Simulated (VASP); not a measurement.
Write the native input for VASP 6.6.1 that does the following.

- Task: single point
- Functional: PBEsol
- Potentials or basis: VASP PAW PBE potentials, release 64 (Al, La, Y_sv)
- Cutoff: 520 eV
- k mesh: 8 × 8 × 8
- Occupations: gaussian, width 0.05 eV
- Spin: no spin polarisation
- Dipole correction: no
- Further INCAR settings: ALGO = Normal; EDIFF = 1e-06; NBANDS = 26

The structure of LaYAl4 lies in POSCAR:

```
LaYAl4
1.0
    0.0000000000      3.9707657096      3.9707657096
    3.9707657096      0.0000000000      3.9707657096
    3.9707657096      3.9707657096      0.0000000000
Al La Y
4 1 1
Direct
    0.8749403832      0.3750198723      0.3750198723
    0.3750198723      0.3750198723      0.8749403832
    0.3750198723      0.3750198723      0.3750198723
    0.3750198723      0.8749403832      0.3750198723
    0.7500000000      0.7500000000      0.7500000000
    0.0000000000      0.0000000000      0.0000000000
```

One way to write it, as run:

INCAR

```
SYSTEM = LaYAl4
ALGO = Normal
EDIFF = 1E-6
ENCUT = 520
GGA = PS
ISIF = 2
ISMEAR = 0
LASPH = .TRUE.
LCHARG = .FALSE.
LREAL = .FALSE.
LWAVE = .FALSE.
NBANDS = 26
NELM = 80
PREC = Accurate
SIGMA = 0.05
```

KPOINTS

```
k-points
0
G
  8 8 8
  0 0 0
```

Potentials or basis: VASP PAW PBE potentials, release 64 (Al, La, Y_sv).

The run is started by

```sh
$ cat potpaw_PBE.64/Al/POTCAR potpaw_PBE.64/La/POTCAR potpaw_PBE.64/Y_sv/POTCAR > POTCAR
$ mpirun -np 1 vasp_std > vasp.out
```

It gave:

| Quantity | Value |
| --- | --- |
| Pressure | 0.0 GPa |
| Band gap on the k mesh | zero (bands 17 and 18 overlap by 2.72 eV) |

Caveat: the PAW data sets were made with another functional, which shifts forces and pressure a little; spin-orbit coupling is left out, which moves the levels of the heavy elements.

It took 74 s on 1 thread of Intel(R) Xeon(R) 6975P-C (Granite Rapids), with other jobs on the host, peak memory 0.33 GiB.
